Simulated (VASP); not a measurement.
# ScIr3 in VASP: work function with PBE

Aim: the work function of ScIr3 with PBE.

Everything below comes from runs of VASP 6.6.1. Logs are shortened: lines on timing, memory, paths and dates and some standing lists are left out, and cuts for length are marked.

### 1 The cell of the first run

The cell holds a slab with vacuum, 12 atoms: a = 3.928 Å, b = 3.928 Å, c = 24.819 Å, α = 90.00°, β = 90.00°, γ = 90.00°.

### 2 Work function, PBE (the (1 0 0) slab of ScIr3, cut from the database cell, not relaxed)

Input file INCAR:

```
SYSTEM = ScIr3
PREC = Accurate
ENCUT = 520
EDIFF = 1E-6
ISMEAR = 0
SIGMA = 0.05
LREAL = .FALSE.
LASPH = .TRUE.
NELM = 60
ALGO = Normal
ISIF = 2
LWAVE = .FALSE.
LCHARG = .TRUE.
LDIPOL = .TRUE.
IDIPOL = 3
DIPOL = 0.5 0.5 0.500
GGA = PE
LELF = .TRUE.
LVHAR = .TRUE.
LVACPOTAV = .TRUE.
```

Input file KPOINTS:

```
Automatic mesh
0
G
  7 7 1
  0 0 0
```

Input file POSCAR:

```
ScIr3
1.0
    3.9276704000      0.0000000000      0.0000000000
    0.0000000000      3.9276704000      0.0000000000
    0.0000000000      0.0000000000     24.8191760000
Ir Sc
9 3
Direct
    0.5000000000      0.0000000000      0.3021856971
    0.0000000000      0.5000000000      0.3021856971
    0.5000000000      0.5000000000      0.3813114182
    0.5000000000      0.0000000000      0.4604371394
    0.0000000000      0.5000000000      0.4604371394
    0.5000000000      0.5000000000      0.5395628606
    0.5000000000      0.0000000000      0.6186885818
    0.0000000000      0.5000000000      0.6186885818
    0.5000000000      0.5000000000      0.6978143029
    0.0000000000      0.0000000000      0.3813114182
    0.0000000000      0.0000000000      0.5395628606
    0.0000000000      0.0000000000      0.6978143029
```

Potentials or basis: VASP PAW PBE potentials, release 64 (Ir, Sc_sv).

The run is started by

```sh
$ cat potpaw_PBE.64/Ir/POTCAR potpaw_PBE.64/Sc_sv/POTCAR > POTCAR
$ mpirun -np 1 vasp_std > vasp.out
```

OUTCAR:

```text
SYSTEM = ScIr3
   PREC = Accurate
   ENCUT = 520
   EDIFF = 1E-6
   ISMEAR = 0
   LREAL = .FALSE.
   LASPH = .TRUE.
   NELM = 60
   ISIF = 2
   GGA = PE

 ion  position               nearest neighbor table
   1  0.500  0.000  0.302-   3 2.78  10 2.78   3 2.78  10 2.78   2 2.78   2 2.78   2 2.78   2 2.78

   2  0.000  0.500  0.302-   3 2.78  10 2.78  10 2.78   3 2.78   1 2.78   1 2.78   1 2.78   1 2.78

   3  0.500  0.500  0.381-   1 2.78   2 2.78   1 2.78   2 2.78  10 2.78  10 2.78  10 2.78  10 2.78
                             5 2.78   5 2.78   4 2.78   4 2.78
   4  0.500  0.000  0.460-   5 2.78   5 2.78   5 2.78   5 2.78  11 2.78   3 2.78   3 2.78   6 2.78
                             6 2.78  10 2.78  11 2.78  10 2.78
   5  0.000  0.500  0.460-   4 2.78   4 2.78   4 2.78   4 2.78  11 2.78   3 2.78  10 2.78  11 2.78
                             3 2.78   6 2.78   6 2.78  10 2.78
   6  0.500  0.500  0.540-  11 2.78  11 2.78  11 2.78  11 2.78   4 2.78   4 2.78   7 2.78   5 2.78
                             5 2.78   8 2.78   7 2.78   8 2.78
   7  0.500  0.000  0.619-   9 2.78  12 2.78   9 2.78  12 2.78   8 2.78   8 2.78   8 2.78   8 2.78
                             6 2.78  11 2.78  11 2.78   6 2.78
   8  0.000  0.500  0.619-   9 2.78  12 2.78  12 2.78   9 2.78   7 2.78   7 2.78   7 2.78   7 2.78
                             6 2.78  11 2.78  11 2.78   6 2.78
   9  0.500  0.500  0.698-   7 2.78   8 2.78   7 2.78   8 2.78  12 2.78  12 2.78  12 2.78  12 2.78

  10  0.000  0.000  0.381-   1 2.78   2 2.78   2 2.78   1 2.78   3 2.78   3 2.78   3 2.78   3 2.78
                             4 2.78   5 2.78   4 2.78   5 2.78
  11  0.000  0.000  0.540-   6 2.78   6 2.78   6 2.78   6 2.78   8 2.78   5 2.78   5 2.78   8 2.78
                             4 2.78   4 2.78   7 2.78   7 2.78
  12  0.000  0.000  0.698-   7 2.78   8 2.78   8 2.78   7 2.78   9 2.78   9 2.78   9 2.78   9 2.78

  LATTYP: Found a simple tetragonal cell.
 ALAT       =     3.9276704000
 C/A-ratio  =     6.3190577295

  Lattice vectors:

 A1 = (   3.9276704000,   0.0000000000,   0.0000000000)
 A2 = (   0.0000000000,   3.9276704000,   0.0000000000)
 A3 = (   0.0000000000,   0.0000000000,  24.8191760000)

Analysis of symmetry for initial positions (statically):
=====================================================================
 Subroutine PRICEL returns:
 Original cell was already a primitive cell.

 Routine SETGRP: Setting up the symmetry group for a
 simple tetragonal supercell.

 Subroutine GETGRP returns: Found  8 space group operations
 (whereof  8 operations were pure point group operations)
 out of a pool of 16 trial point group operations.

The static configuration has the point symmetry C_4v.

Analysis of symmetry for dynamics (positions and initial velocities):
=====================================================================
 Subroutine PRICEL returns:
 Original cell was already a primitive cell.

 Routine SETGRP: Setting up the symmetry group for a
 simple tetragonal supercell.

 Subroutine GETGRP returns: Found  8 space group operations
 (whereof  8 operations were pure point group operations)
 out of a pool of 16 trial point group operations.

The dynamic configuration has the point symmetry C_4v.

 Subroutine INISYM returns: Found  8 space group operations
 (whereof  8 operations are pure point group operations),
 and found     1 'primitive' translations

----------------------------------------------------------------------------------------

                                     Primitive cell

  volume of cell :     382.8754

  direct lattice vectors                    reciprocal lattice vectors
     3.927670400  0.000000000  0.000000000     0.254603849  0.000000000  0.000000000
     0.000000000  3.927670400  0.000000000     0.000000000  0.254603849  0.000000000
     0.000000000  0.000000000 24.819176000     0.000000000  0.000000000  0.040291426

  length of vectors
     3.927670400  3.927670400 24.819176000     0.254603849  0.254603849  0.040291426

  position of ions in fractional coordinates (direct lattice)
     0.500000000  0.000000000  0.302185697
     0.000000000  0.500000000  0.302185697
     0.500000000  0.500000000  0.381311418
     0.500000000  0.000000000  0.460437139
     0.000000000  0.500000000  0.460437139
     0.500000000  0.500000000  0.539562861
     0.500000000  0.000000000  0.618688582
     0.000000000  0.500000000  0.618688582
[... 40 lines left out ...]

 Subroutine IBZKPT returns following result:
 ===========================================

 Found     10 irreducible k-points:

 Following reciprocal coordinates:
            Coordinates               Weight
  0.000000  0.000000  0.000000      1.000000
  0.142857  0.000000  0.000000      4.000000
  0.285714  0.000000  0.000000      4.000000
  0.428571  0.000000  0.000000      4.000000
  0.142857  0.142857  0.000000      4.000000
  0.285714  0.142857  0.000000      8.000000
  0.428571  0.142857  0.000000      8.000000
  0.285714  0.285714  0.000000      4.000000
  0.428571  0.285714  0.000000      8.000000
  0.428571  0.428571  0.000000      4.000000
   k-points           NKPTS =     10   k-points in BZ     NKDIM =     10   number of bands    NBANDS=     68
   number of dos      NEDOS =    301   number of ions     NIONS =     12
   total plane-waves  NPLWV = 172800
   dimension x,y,z NGX =    30 NGY =   30 NGZ =  192
   dimension x,y,z NGXF=    60 NGYF=   60 NGZF=  384
   ions per type =               9   3
   NGX,Y,Z   is equivalent  to a cutoff of  12.70, 12.70, 12.86 a.u.
   NGXF,Y,Z  is equivalent  to a cutoff of  25.40, 25.40, 25.72 a.u.
 SYSTEM =  ScIr3
   PREC   = accura    normal or accurate (medium, high low for compatibility)
   ISTART =      0    job   : 0-new  1-cont  2-samecut
   ICHARG =      2    charge: 1-file 2-atom 10-const
   ISPIN  =      1    spin polarized calculation?
   LNONCOLLINEAR =      F non collinear calculations
   LSORBIT =      F    spin-orbit coupling
   LASPH  =      T    aspherical Exc in radial PAW
   ENCUT  =  520.0 eV  38.22 Ry    6.18 a.u.   7.30  7.30 46.15*2*pi/ulx,y,z
   NELM   =     60;   NELMIN=  2; NELMDL= -5     # of ELM steps
   EDIFF  = 0.1E-05   stopping-criterion for ELM
   LREAL  =      F    real-space projection
   EDIFFG = 0.1E-04   stopping-criterion for IOM
   NSW    =      0    number of steps for IOM
   IBRION =     -1    ionic relax: 0-MD 1-quasi-New 2-CG
   NFREE  =      0    steps in history (QN), initial steepest desc. (CG)
   ISIF   =      2    stress and relaxation
   ISYM   =      2    0-nonsym 1-usesym 2-fastsym
   POTIM  = 0.5000    time-step for ionic-motion
   TEBEG  =    0.0;   TEEND  =   0.0 temperature during run
   PSTRESS=    0.0 pullay stress
   NELECT =     114.0000    total number of electrons
   NUPDOWN=      -1.0000    fix difference up-down
   EMIN   =  10.00;   EMAX   =-10.00  energy-range for DOS
   EFERMI =   0.00;   METHOD = LEGACY
   ISMEAR =     0;   SIGMA  =   0.05  broadening in eV -4-tet -1-fermi 0-gaus
   EFERMI_NEDOS =   21; number of points for ismear=-14 and -15
   IALGO  =     38    algorithm
   IMIX   =      4    mixing-type and parameters
     AMIX     =   0.40;   BMIX     =  1.00
     AMIX_MAG =   1.60;   BMIX_MAG =  1.00
  volume/ion in A,a.u.               =      31.91       215.31
  Fermi-wavevector in a.u.,A,eV,Ry     =   1.093177  2.065806 16.259463  1.195037
  Thomas-Fermi vector in A             =   2.229458
   LORBIT       =      0    0 simple, 1 ext, 2 COOP (PROOUT), +10 PAW based schemes
   GGA     = PE    functional components
   LHFCALC =     F    Hartree Fock is set to
   AEXX    =    0.0000 exact exchange contribution
   IVDW    =     0    specifies the selected vdW correction
   LEPSILON=     F    determine dielectric tensor
   LRPA    =     F    only Hartree local field effects (RPA)
 non-spin polarized calculation
 Gauss-broadening in eV      SIGMA  =   0.05
  energy-cutoff  :      520.00
  volume of cell :      382.88
 maximum number of plane-waves:     10405
 NGX is ok and might be reduce to    30
   NGX = 15   NGY = 15   NGZ = 93

 dipolmoment           0.000000      0.000000      0.784283 electrons x Angstroem

 number of electron     113.9999989 magnetization

 dipolmoment           0.000000      0.000000     -0.053709 electrons x Angstroem

 Free energy of the ion-electron system (eV)
  ---------------------------------------------------
  ext. energy  EPLUGINS =         0.00000000
  ---------------------------------------------------
  free energy    TOTEN  =      -100.62983260 eV

  energy without entropy =     -100.60711663  energy(sigma->0) =     -100.61847461

 E-fermi :   1.3779     XC(G=0):  -7.1091

 val. band max:        1.3677615438   @ k =   0.1429   0.1429   0.0000
 cond. band min:       1.3836088671   @ k =   0.2857   0.2857   0.0000
 fundamental gap:      0.0158473233
 Fermi energy:         1.3778961840

 k-point     1 :       0.0000    0.0000    0.0000
  band No.  band energies     occupation
      1     -47.7484      2.00000
      2     -46.8791      2.00000
      3     -46.8313      2.00000
      4     -26.4773      2.00000
      5     -26.3660      2.00000
      6     -26.3660      2.00000
[... 699 lines left out ...]
     67       4.0956      0.00000
     68       4.1196      0.00000

------------------------ aborting loop because EDIFF is reached ----------------------------------------

  FORCE on cell =-STRESS in cart. coord.  units (eV):
  Direction    XX          YY          ZZ          XY          YZ          ZX
  --------------------------------------------------------------------------------------
  -------------------------------------------------------------------------------------
  Total       -5.1764865     -5.1764865     -0.6985322      0.0000000      0.0000000      0.0000000
  in kB      -21.6614856    -21.6614856     -2.9230723      0.0000000      0.0000000      0.0000000
  external PRESSURE =     -15.4153479 kB  Pullay stress =       0.0000000 kB

 VOLUME and BASIS-vectors are now :
 -----------------------------------------------------------------------------
  energy-cutoff  :      520.00
  volume of cell :      382.88
      direct lattice vectors                 reciprocal lattice vectors
     3.927670400  0.000000000  0.000000000     0.254603849  0.000000000  0.000000000
     0.000000000  3.927670400  0.000000000     0.000000000  0.254603849  0.000000000
     0.000000000  0.000000000 24.819176000     0.000000000  0.000000000  0.040291426

 POSITION                                       TOTAL-FORCE (eV/Angst)
 -----------------------------------------------------------------------------------
      1.96384      0.00000      7.50000        -0.000000     -0.000000      0.369448
      0.00000      1.96384      7.50000         0.000000     -0.000000      0.369448
      1.96384      1.96384      9.46384         0.000000      0.000000     -0.598785
      1.96384      0.00000     11.42767         0.000000     -0.000000     -0.051800
      0.00000      1.96384     11.42767         0.000000     -0.000000     -0.051800
      1.96384      1.96384     13.39151         0.000000      0.000000      0.071933
      1.96384      0.00000     15.35534         0.000000     -0.000000      0.255093
      0.00000      1.96384     15.35534         0.000000      0.000000      0.255093
      1.96384      1.96384     17.31918         0.000000     -0.000000     -0.622368
      0.00000      0.00000      9.46384         0.000000      0.000000     -0.323417
      0.00000      0.00000     13.39151        -0.000000     -0.000000     -0.022877
      0.00000      0.00000     17.31918         0.000000     -0.000000      0.350032
 -----------------------------------------------------------------------------------
    total drift:                                0.000000     -0.000000      0.000329

  FREE ENERGIE OF THE ION-ELECTRON SYSTEM (eV)
  ---------------------------------------------------
  free  energy   TOTEN  =      -100.6298325977 eV

  energy  without entropy=     -100.6071166320  energy(sigma->0) =     -100.61847461

 vacuum level on the upper side and lower side of the slab         5.956         6.586
```

Run time: 13 min. Hardware: 1 thread of Intel Xeon 6975P-C (Granite Rapids), shared host; peak memory 0.52 GiB.

Results:

```yaml
Free_energy: -100.6298 eV
Largest_force: 0.622 eV/Å
Band_gap_on_the_k_mesh: none (metal or under the smearing width)
Work_function_of_the_upper_face: 4.58 eV
Work_function_of_the_lower_face: 5.21 eV
```

Forces on the atoms (eV/Å):
```
Ir   0.000  0.000  0.369
Ir   0.000  0.000  0.369
Ir   0.000  0.000 -0.599
Ir   0.000  0.000 -0.052
Ir   0.000  0.000 -0.052
Ir   0.000  0.000  0.072
Ir   0.000  0.000  0.255
Ir   0.000  0.000  0.255
Ir   0.000  0.000 -0.622
Sc   0.000  0.000 -0.323
Sc   0.000  0.000 -0.023
Sc   0.000  0.000  0.350
```

Levels at points of the mesh, in eV from the Fermi level:
```tsv
k point	band 55	band 56	band 57	band 58	band 59	band 60
(0.00, 0.00, 0.00)	0.51	0.77	1.04	1.21	1.25	1.25
```

The run has no spin-orbit coupling, so splittings on Ir are missing.
